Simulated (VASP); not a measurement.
# Band-edge properties of AlAs, part 5 of 7

Aim: the gap of AlAs, the masses at its band edges and their response to strain. The start is a cell from a database of measured crystal structures.

VASP 6.6.1, plane waves and PAW; the level of theory is named at each step.

So far, least gap on mesh and path (eV): step 3 (bands on a dense mesh, PBEsol) 1.32; step 5 (bands with spin-orbit coupling, PBEsol, spin-orbit coupling) 1.22; step 8 (bands on the mesh of the strain series, PBEsol) 1.32; step 10 (bands of the strained cell, strain hydrostatic -0.5 %, PBEsol) 1.29.

### Step 11. Strained cell, atoms relaxed, strain hydrostatic 0.5 %

Level of this step: PBEsol; plane waves and PAW (Al, As) (VASP).

INCAR

```
SYSTEM = AlAs
PREC = Accurate
ENCUT = 400
EDIFF = 1E-06
NELM = 100
ISMEAR = 0
SIGMA = 0.02
LREAL = .FALSE.
ALGO = Normal
GGA = PS
NBANDS = 10
LORBIT = 11
LWAVE = .FALSE.
LCHARG = .FALSE.
KPAR = 4
IBRION = 2
NSW = 30
ISIF = 2
EDIFFG = -0.003
```

POSCAR

```
AlAs
1.0
    0.0000000000      2.8445520000      2.8445520000
    2.8445520000      0.0000000000      2.8445520000
    2.8445520000      2.8445520000      0.0000000000
Al As
1 1
Direct
    0.0000000000      0.0000000000      0.0000000000
    0.2500000000      0.2500000000      0.2500000000
```

KPOINTS

```
Automatic mesh
0
Gamma
8 8 8
0 0 0
```

PAW data sets: Al and As (PBE family, release 64).

Run with:

```
$ mpirun -np 4 vasp_std
```

What it wrote:

```text
[... set-up lines as in an earlier step ...]
 entering main loop
       N       E                     dE             d eps       ncg     rms          rms(c)
DAV:   1     0.107765444480E+02    0.10777E+02   -0.27495E+03   588   0.489E+02
DAV:   2    -0.958222698013E+01   -0.20359E+02   -0.19577E+02   736   0.855E+01
DAV:   3    -0.103225646867E+02   -0.74034E+00   -0.73902E+00   730   0.166E+01
DAV:   4    -0.103279953076E+02   -0.54306E-02   -0.54302E-02   648   0.169E+00
[...]
DAV:  10    -0.100631050470E+02   -0.50433E-04   -0.63059E-05   656   0.467E-02    0.569E-03
DAV:  11    -0.100631065197E+02   -0.14727E-05   -0.48654E-06   718   0.110E-02    0.517E-03
DAV:  12    -0.100631064484E+02    0.71356E-07   -0.16635E-06   408   0.580E-03
   1 F= -.10063106E+02 E0= -.10063106E+02  d E =-.100631E+02
[...]
reached required accuracy - stopping structural energy minimisation
```

It took 5 s on 4 MPI ranks of AMD EPYC 7R43, shared host; peak memory 0.47 GiB; 17 s of CPU time.

From OUTCAR (step 11):

```text
  Total       -0.0854728     -0.0854728     -0.0854728      0.0000000      0.0000000      0.0000000
  in kB       -2.9748615     -2.9748615     -2.9748615      0.0000000      0.0000000      0.0000000
  external PRESSURE =      -2.9748615 kB  Pullay stress =       0.0000000 kB

 POSITION                                       TOTAL-FORCE (eV/Angst)
 -----------------------------------------------------------------------------------
      0.00000      0.00000      0.00000        -0.000000     -0.000000     -0.000000
      1.42228      1.42228      1.42228         0.000000      0.000000      0.000000
 -----------------------------------------------------------------------------------
    total drift:                                0.000000      0.000000      0.000000

  FREE ENERGIE OF THE ION-ELECTRON SYSTEM (eV)
  ---------------------------------------------------
  free  energy   TOTEN  =       -10.0631064484 eV

  energy  without entropy=      -10.0631064484  energy(sigma->0) =      -10.06310645

[... 2 parts as in an earlier step ...]

[... 2 further parts left out ...]
[key lines of the parts left out:]
E-fermi :   3.7598
```

The forces vanish from the start, and no atom moves.

### Step 12. Bands of the strained cell, strain hydrostatic 0.5 %

Changes to INCAR since step 11:

```diff
@@ -10,3 +10,3 @@
 GGA = PS
-NBANDS = 10
+NBANDS = 16
 LORBIT = 11
@@ -15,5 +15,2 @@
 KPAR = 4
-IBRION = 2
-NSW = 30
 ISIF = 2
-EDIFFG = -0.003
```

POSCAR is that of step 11.

KPOINTS is that of step 11.

KPOINTS_OPT

```
Line mode
16
Line-mode
Reciprocal
  0.00000000   0.00000000   0.00000000 GAMMA
  0.50000000   0.00000000   0.50000000 X

  0.50000000   0.00000000   0.50000000 X
  0.50000000   0.25000000   0.75000000 W

  0.50000000   0.25000000   0.75000000 W
  0.37500000   0.37500000   0.75000000 K

  0.37500000   0.37500000   0.75000000 K
  0.00000000   0.00000000   0.00000000 GAMMA

  0.00000000   0.00000000   0.00000000 GAMMA
  0.50000000   0.50000000   0.50000000 L

  0.50000000   0.50000000   0.50000000 L
  0.62500000   0.25000000   0.62500000 U

  0.62500000   0.25000000   0.62500000 U
  0.50000000   0.25000000   0.75000000 W

  0.50000000   0.25000000   0.75000000 W
  0.50000000   0.50000000   0.50000000 L

  0.50000000   0.50000000   0.50000000 L
  0.37500000   0.37500000   0.75000000 K

  0.62500000   0.25000000   0.62500000 U
  0.50000000   0.00000000   0.50000000 X
```

Run with:

```
$ mpirun -np 4 vasp_std
```

What it wrote:

```text
[... set-up lines as in an earlier step ...]
 entering main loop
       N       E                     dE             d eps       ncg     rms          rms(c)
DAV:   1     0.103434393317E+02    0.10343E+02   -0.24617E+03   936   0.302E+02
DAV:   2    -0.953825738560E+01   -0.19882E+02   -0.19204E+02  1248   0.673E+01
DAV:   3    -0.103222337625E+02   -0.78398E+00   -0.78314E+00  1176   0.119E+01
DAV:   4    -0.103280045118E+02   -0.57707E-02   -0.57705E-02  1200   0.121E+00
[...]
DAV:  10    -0.100630955272E+02   -0.38459E-04   -0.39075E-05  1200   0.232E-02    0.174E-02
DAV:  11    -0.100631067411E+02   -0.11214E-04   -0.17236E-05  1152   0.150E-02    0.677E-03
DAV:  12    -0.100631064196E+02    0.32155E-06   -0.86026E-07  1032   0.378E-03
   1 F= -.10063106E+02 E0= -.10063106E+02  d E =-.176900E-24
 Start KPOINTS_OPT (optional k-point list driver)
k-point batch [1-29\160]
       N       E                     dE             ncg
DAV:   1     0.400334841951E+03   -0.47619E+04      944
DAV:   2    -0.171494478807E+03   -0.57183E+03     1240
DAV:   3    -0.192861031674E+03   -0.21367E+02     1152
DAV:   4    -0.193008946424E+03   -0.14791E+00     1288
DAV:   5    -0.193011718927E+03   -0.27725E-02     1192
DAV:   6    -0.193011791944E+03   -0.73017E-04     1288
DAV:   7    -0.193011793941E+03   -0.19973E-05     1104
DAV:   8    -0.193011794050E+03   -0.10878E-06     1000
[...]
k-point batch [146-160\160]
       N       E                     dE             ncg
DAV:   1     0.349430957762E+04   -0.36914E+04      480
DAV:   2     0.321108814381E+04   -0.28322E+03      640
DAV:   3     0.320204429080E+04   -0.90439E+01      600
DAV:   4     0.320197916189E+04   -0.65129E-01      600
DAV:   5     0.320197774350E+04   -0.14184E-02      632
DAV:   6     0.320197770378E+04   -0.39725E-04      608
DAV:   7     0.320197770268E+04   -0.10981E-05      568
DAV:   8     0.320197770262E+04   -0.62777E-07      488
```

Run time: 16 s. Hardware: 4 MPI ranks; peak memory 0.55 GiB; 61 s of CPU time.

OUTCAR, selected parts (step 12):

```text
  Total       -0.0827101     -0.0827101     -0.0827101      0.0000000      0.0000000      0.0000000
  in kB       -2.8787058     -2.8787058     -2.8787058      0.0000000      0.0000000      0.0000000
  external PRESSURE =      -2.8787058 kB  Pullay stress =       0.0000000 kB

 POSITION                                       TOTAL-FORCE (eV/Angst)
 -----------------------------------------------------------------------------------
      0.00000      0.00000      0.00000         0.000000     -0.000000     -0.000000
      1.42228      1.42228      1.42228        -0.000000      0.000000      0.000000
 -----------------------------------------------------------------------------------
    total drift:                                0.000000      0.000000      0.000000

  FREE ENERGIE OF THE ION-ELECTRON SYSTEM (eV)
  ---------------------------------------------------
  free  energy   TOTEN  =       -10.0631064196 eV

  energy  without entropy=      -10.0631064196  energy(sigma->0) =      -10.06310642

[... 2 parts as in an earlier step ...]

[... 1 further part left out ...]
[key lines of the parts left out:]
E-fermi :   3.8140
```

The run ends at a pressure of -0.29 GPa.

### Step 13. Strained cell, atoms relaxed, strain along x -0.5 %

Changes to INCAR since step 12:

```diff
@@ -10,3 +10,3 @@
 GGA = PS
-NBANDS = 16
+NBANDS = 10
 LORBIT = 11
@@ -15,2 +15,5 @@
 KPAR = 4
+IBRION = 2
+NSW = 30
 ISIF = 2
+EDIFFG = -0.003
```

POSCAR

```
AlAs
1.0
    0.0000000000      2.8304000000      2.8304000000
    2.8162480000      0.0000000000      2.8304000000
    2.8162480000      2.8304000000      0.0000000000
Al As
1 1
Direct
    0.0000000000      0.0000000000      0.0000000000
    0.2500000000      0.2500000000      0.2500000000
```

KPOINTS is that of step 12.

Run with:

```
$ mpirun -np 4 vasp_std
```

What it wrote:

```text
[... set-up lines as in an earlier step ...]
 entering main loop
       N       E                     dE             d eps       ncg     rms          rms(c)
DAV:   1     0.103814335332E+02    0.10381E+02   -0.25926E+03  1188   0.482E+02
DAV:   2    -0.960844549756E+01   -0.19990E+02   -0.19296E+02  1522   0.810E+01
DAV:   3    -0.103261885974E+02   -0.71774E+00   -0.71680E+00  1486   0.164E+01
DAV:   4    -0.103306847496E+02   -0.44962E-02   -0.44959E-02  1402   0.155E+00
[...]
DAV:  10    -0.100603650218E+02   -0.46283E-04   -0.59062E-05  1326   0.451E-02    0.625E-03
DAV:  11    -0.100603665736E+02   -0.15518E-05   -0.45982E-06  1430   0.110E-02    0.531E-03
DAV:  12    -0.100603664465E+02    0.12710E-06   -0.17571E-06   786   0.587E-03
   1 F= -.10060366E+02 E0= -.10060366E+02  d E =-.100604E+02
[...]
reached required accuracy - stopping structural energy minimisation
```

Wall time 8.4 s (4 MPI ranks); peak memory 0.47 GiB.

From OUTCAR (step 13):

```text
  Total        0.3824037      0.3087144      0.3087144      0.0000000      0.0000000      0.0000000
  in kB       13.5780093     10.9615255     10.9615255      0.0000000      0.0000000      0.0000000
  external PRESSURE =      11.8336868 kB  Pullay stress =       0.0000000 kB

 POSITION                                       TOTAL-FORCE (eV/Angst)
 -----------------------------------------------------------------------------------
      0.00000      0.00000      0.00000         0.000000     -0.000000      0.000000
      1.40812      1.41520      1.41520        -0.000000      0.000000     -0.000000
 -----------------------------------------------------------------------------------
    total drift:                                0.000000      0.000000      0.000000

  FREE ENERGIE OF THE ION-ELECTRON SYSTEM (eV)
  ---------------------------------------------------
  free  energy   TOTEN  =       -10.0603664465 eV

  energy  without entropy=      -10.0603664465  energy(sigma->0) =      -10.06036645

[... 1 part as in an earlier step ...]

[... 3 further parts left out ...]
[key lines of the parts left out:]
E-fermi :   4.0101
```

The run keeps the 8 symmetry operations of its start, so it cannot find a distortion of lower symmetry.

The forces vanish from the start, and no atom moves.

### Step 14. Bands of the strained cell, strain along x -0.5 %

Changes to INCAR since step 13:

```diff
@@ -10,3 +10,3 @@
 GGA = PS
-NBANDS = 10
+NBANDS = 16
 LORBIT = 11
@@ -15,5 +15,2 @@
 KPAR = 4
-IBRION = 2
-NSW = 30
 ISIF = 2
-EDIFFG = -0.003
```

POSCAR is that of step 13.

KPOINTS is that of step 13.

KPOINTS_OPT

```
Line mode
16
Line-mode
Reciprocal
  0.00000000   0.00000000   0.00000000 GAMMA
  0.50000000   0.00000000   0.50000000 X

  0.50000000   0.00000000   0.50000000 X
  0.75251888   0.25251888   0.50000000 Y

  0.75251888   0.25251888   0.50000000 Y
  0.75251888   0.37625944   0.37625944 S

  0.75251888   0.37625944   0.37625944 S
  0.00000000   0.00000000   0.00000000 GAMMA

  0.00000000   0.00000000   0.00000000 GAMMA
  0.00000000  -0.50000000  -0.50000000 Z

  0.00000000  -0.50000000  -0.50000000 Z
  0.24748112  -0.37625944  -0.37625944 S1

  0.24748112  -0.37625944  -0.37625944 S1
  0.50000000   0.00000000   0.00000000 N

  0.50000000   0.00000000   0.00000000 N
  0.50000000  -0.25000000   0.25000000 P

  0.50000000  -0.25000000   0.25000000 P
  0.24748112  -0.50000000  -0.25251888 Y1

  0.24748112  -0.50000000  -0.25251888 Y1
  0.00000000  -0.50000000  -0.50000000 Z

  0.50000000   0.00000000   0.50000000 X
  0.50000000  -0.25000000   0.25000000 P
```

Run with:

```
$ mpirun -np 4 vasp_std
```

What it wrote:

```text
[... set-up lines as in an earlier step ...]
 entering main loop
       N       E                     dE             d eps       ncg     rms          rms(c)
DAV:   1     0.104714517120E+02    0.10471E+02   -0.24128E+03  1888   0.299E+02
DAV:   2    -0.958732674781E+01   -0.20059E+02   -0.19222E+02  2568   0.672E+01
DAV:   3    -0.103254019144E+02   -0.73808E+00   -0.73738E+00  2416   0.117E+01
DAV:   4    -0.103306587359E+02   -0.52568E-02   -0.52566E-02  2440   0.116E+00
[...]
DAV:  10    -0.100603556491E+02   -0.34273E-04   -0.36557E-05  2488   0.224E-02    0.181E-02
DAV:  11    -0.100603668032E+02   -0.11154E-04   -0.17097E-05  2368   0.151E-02    0.752E-03
DAV:  12    -0.100603664203E+02    0.38285E-06   -0.84019E-07  1992   0.373E-03
   1 F= -.10060366E+02 E0= -.10060366E+02  d E =-.641099E-19
 Start KPOINTS_OPT (optional k-point list driver)
k-point batch [1-59\176]
       N       E                     dE             ncg
DAV:   1     0.743672447778E+03   -0.12309E+05     1896
DAV:   2    -0.400040454938E+03   -0.11437E+04     2592
DAV:   3    -0.440489600514E+03   -0.40449E+02     2392
DAV:   4    -0.440769380002E+03   -0.27978E+00     2544
DAV:   5    -0.440774472412E+03   -0.50924E-02     2448
DAV:   6    -0.440774597239E+03   -0.12483E-03     2552
DAV:   7    -0.440774600338E+03   -0.31000E-05     2200
DAV:   8    -0.440774600543E+03   -0.20407E-06     1992
[...]
k-point batch [119-176\176]
       N       E                     dE             ncg
DAV:   1     0.629658907724E+03   -0.14886E+05     1864
DAV:   2    -0.417221196583E+03   -0.10469E+04     2480
DAV:   3    -0.450764716280E+03   -0.33544E+02     2472
DAV:   4    -0.451012416896E+03   -0.24770E+00     2416
DAV:   5    -0.451017175177E+03   -0.47583E-02     2552
DAV:   6    -0.451017294712E+03   -0.11954E-03     2416
DAV:   7    -0.451017297683E+03   -0.29707E-05     2184
DAV:   8    -0.451017297888E+03   -0.20506E-06     1944
```

Run time: 32 s. Hardware: 4 MPI ranks; peak memory 0.62 GiB; 2.1 min of CPU time.

OUTCAR, selected parts (step 14):

```text
  Total        0.3853423      0.3116481      0.3116481      0.0000000      0.0000000     -0.0000000
  in kB       13.6823512     11.0656925     11.0656925      0.0000000      0.0000000     -0.0000000
  external PRESSURE =      11.9379120 kB  Pullay stress =       0.0000000 kB

 POSITION                                       TOTAL-FORCE (eV/Angst)
 -----------------------------------------------------------------------------------
      0.00000      0.00000      0.00000         0.000000      0.000000     -0.000000
      1.40812      1.41520      1.41520        -0.000000     -0.000000      0.000000
 -----------------------------------------------------------------------------------
    total drift:                                0.000000      0.000000      0.000000

  FREE ENERGIE OF THE ION-ELECTRON SYSTEM (eV)
  ---------------------------------------------------
  free  energy   TOTEN  =       -10.0603664203 eV

  energy  without entropy=      -10.0603664203  energy(sigma->0) =      -10.06036642

[... 1 part as in an earlier step ...]

[... 2 further parts left out ...]
[key lines of the parts left out:]
E-fermi :   3.9770
```

Electronic bands along the path, in eV, zero at the valence-band top; v1 is the highest filled band, c1 the lowest empty one:

```csv
point,v3,v2,v1,c1,c2,c3,c4
Γ,-0.02,-0.02,0.00,2.00,4.25,4.26,4.26
0.53 of the way,-3.48,-1.47,-1.46,2.37,3.53,7.04,7.11
X,-5.49,-2.20,-2.20,1.30,2.22,10.26,10.35
0.53 of the way,-5.31,-2.80,-2.63,2.53,3.49,7.79,8.53
Y,-5.12,-3.25,-2.89,4.20,5.59,5.63,5.96
0.47 of the way,-5.16,-3.38,-2.43,3.08,4.95,6.60,7.27
S,-5.20,-3.48,-1.87,2.09,4.82,8.16,8.30
0.47 of the way,-3.94,-2.23,-0.58,3.63,5.05,5.27,5.89
Γ,-0.02,-0.02,0.00,2.00,4.25,4.26,4.26
0.47 of the way,-3.00,-1.29,-1.29,2.62,3.83,6.56,6.56
Z,-5.46,-2.24,-2.24,1.28,2.17,10.30,10.30
0.53 of the way,-5.37,-2.84,-2.13,1.67,2.99,9.42,9.48
S1,-5.20,-3.48,-1.87,2.09,4.82,8.16,8.30
0.47 of the way,-5.36,-2.65,-1.35,2.82,5.13,5.95,7.43
N,-5.64,-0.87,-0.83,2.08,4.60,4.64,7.57
0.47 of the way,-5.35,-2.62,-1.48,3.56,4.15,6.38,7.72
P,-5.13,-3.25,-2.89,4.25,5.67,5.69,6.00
0.53 of the way,-5.22,-3.50,-1.84,2.16,4.95,7.92,8.41
Y1,-5.12,-3.25,-2.89,4.20,5.59,5.63,5.96
0.53 of the way,-5.33,-2.71,-2.57,2.21,3.14,8.30,9.05
Z,-5.46,-2.24,-2.24,1.28,2.17,10.30,10.30
jump to X,-5.49,-2.20,-2.20,1.30,2.22,10.26,10.35
0.47 of the way,-5.35,-2.69,-2.56,2.27,3.22,8.34,9.07
P,-5.13,-3.25,-2.89,4.25,5.67,5.69,6.00
```

Of the projections kept (Al, As), the largest for each band there; the rest of the weight can lie on other orbitals:

```csv
point,v3,v2,v1,c1,c2,c3,c4
Γ,As 0.92,As 0.92,As 0.93,As 0.64,Al 0.72,Al 0.72,Al 0.72
X,Al 0.52,As 0.77,As 0.77,As 0.57,Al 0.58,As 0.63,As 0.62
Y,Al 0.56,As 0.81,As 0.72,As 0.98,As 0.62,Al 0.58,Al 0.51
S,Al 0.53,As 0.76,As 0.79,As 0.51,As 0.66,As 0.64,As 0.52
Γ,As 0.92,As 0.92,As 0.93,As 0.64,Al 0.72,Al 0.72,Al 0.72
Z,Al 0.52,As 0.77,As 0.77,As 0.56,Al 0.58,As 0.63,As 0.63
```

The electronic bands as a text plot (rows in eV, shown from -5.6 to 6.8 only; labels by their first letter):

```
    6.5 |   +      +    ++                        + +   +       +
    6.0 |           ++   +++      +        +    +  ++   ++      +
    5.5 |  +        +  +  + +             +++      +     +
    5.0 | +          ++    + +   +           + +  + +++++       +
    4.5 |+         +        +++++        +  ++++ + +
    3.9 |++++       +           + +             +++ +   +++    ++
    3.4 |  + +    ++ +    +++    + +            +
    2.9 | +   +          +   +    + +   +  ++        +    ++  ++
    2.4 |+  +  ++++   +++     + +  + +++  +  + +      ++   +++
    1.9 |    ++                +    +   ++    +               +
    1.4 |      +++                   +++                    ++
    0.8 |
    0.3 |
   -0.2 |**                ******
   -0.7 |  *              *   * **           ***
   -1.2 | * *            *  **    **       *** **
   -1.8 |    **        **  *     *  *    **      *    *
   -2.3 |  *   ***    *     *     *  ****   *   * *  * *    ***
   -2.8 |   *     ****    *             *  *     * **   ****   **
   -3.3 |          ****  * *       *     **       ********      *
   -3.8 |    *         **
   -4.3 |                 *         *
   -4.9 |     *     *   **           *                   *
   -5.4 |      ***** ***              ******************* *******
         Γ      X   Y  S       Γ       Z S    N    P     Y  Z|X P
```

The path shows an indirect gap of 1.28 eV (valence top at Γ, conduction bottom at Z). The least direct gap is 2.00 eV.

### Step 15. Strained cell, atoms relaxed, strain along x 0.5 %

Changes to INCAR since step 14:

```diff
@@ -10,3 +10,3 @@
 GGA = PS
-NBANDS = 16
+NBANDS = 10
 LORBIT = 11
@@ -15,2 +15,5 @@
 KPAR = 4
+IBRION = 2
+NSW = 30
 ISIF = 2
+EDIFFG = -0.003
```

POSCAR

```
AlAs
1.0
    0.0000000000      2.8304000000      2.8304000000
    2.8445520000      0.0000000000      2.8304000000
    2.8445520000      2.8304000000      0.0000000000
Al As
1 1
Direct
    0.0000000000      0.0000000000      0.0000000000
    0.2500000000      0.2500000000      0.2500000000
```

KPOINTS is that of step 14.

Run with:

```
$ mpirun -np 4 vasp_std
```

What it wrote:

```text
[... set-up lines as in an earlier step ...]
 entering main loop
       N       E                     dE             d eps       ncg     rms          rms(c)
DAV:   1     0.105787980577E+02    0.10579E+02   -0.25916E+03  1188   0.476E+02
DAV:   2    -0.957817415018E+01   -0.20157E+02   -0.19330E+02  1592   0.816E+01
DAV:   3    -0.103251642915E+02   -0.74699E+00   -0.74608E+00  1480   0.166E+01
DAV:   4    -0.103302857207E+02   -0.51214E-02   -0.51209E-02  1378   0.160E+00
[...]
DAV:  10    -0.100627199770E+02   -0.48155E-04   -0.60098E-05  1328   0.456E-02    0.615E-03
DAV:  11    -0.100627215932E+02   -0.16163E-05   -0.46980E-06  1450   0.110E-02    0.522E-03
DAV:  12    -0.100627214946E+02    0.98671E-07   -0.17066E-06   794   0.583E-03
   1 F= -.10062721E+02 E0= -.10062721E+02  d E =-.100627E+02
[...]
reached required accuracy - stopping structural energy minimisation
```

Elapsed: 8.8 s, on 4 MPI ranks; peak memory 0.52 GiB.

Parts of OUTCAR (step 15):

```text
  Total        0.0703225      0.1465988      0.1465988      0.0000000      0.0000000      0.0000000
  in kB        2.4720957      5.1534909      5.1534909      0.0000000      0.0000000      0.0000000
  external PRESSURE =       4.2596925 kB  Pullay stress =       0.0000000 kB

 POSITION                                       TOTAL-FORCE (eV/Angst)
 -----------------------------------------------------------------------------------
      0.00000      0.00000      0.00000         0.000000      0.000000      0.000000
      1.42228      1.41520      1.41520         0.000000     -0.000000     -0.000000
 -----------------------------------------------------------------------------------
    total drift:                                0.000000      0.000000      0.000000

  FREE ENERGIE OF THE ION-ELECTRON SYSTEM (eV)
  ---------------------------------------------------
  free  energy   TOTEN  =       -10.0627214946 eV

  energy  without entropy=      -10.0627214946  energy(sigma->0) =      -10.06272149

[... 2 parts as in an earlier step ...]

[... 2 further parts left out ...]
[key lines of the parts left out:]
E-fermi :   3.9183
```

The forces vanish from the start, and no atom moves.

(Part 5 of 7 ends here.)

[Lines on the potential files, build, host, timing and source positions are cut from VASP's logs without a mark.]

[Logs are printed without paths, hosts, clocks, repeated set-up lines and the standing remarks that a program may print on its own settings, such as how far it seeks lower states.]

[Hosts, paths, dates, database ids (printed as entryN), source tags and the programs' standing remarks are cut or masked in the printed files.]

[In band tables of VASP the shares of atoms and orbitals are scaled to a sum of 1 inside the atoms' spheres.]
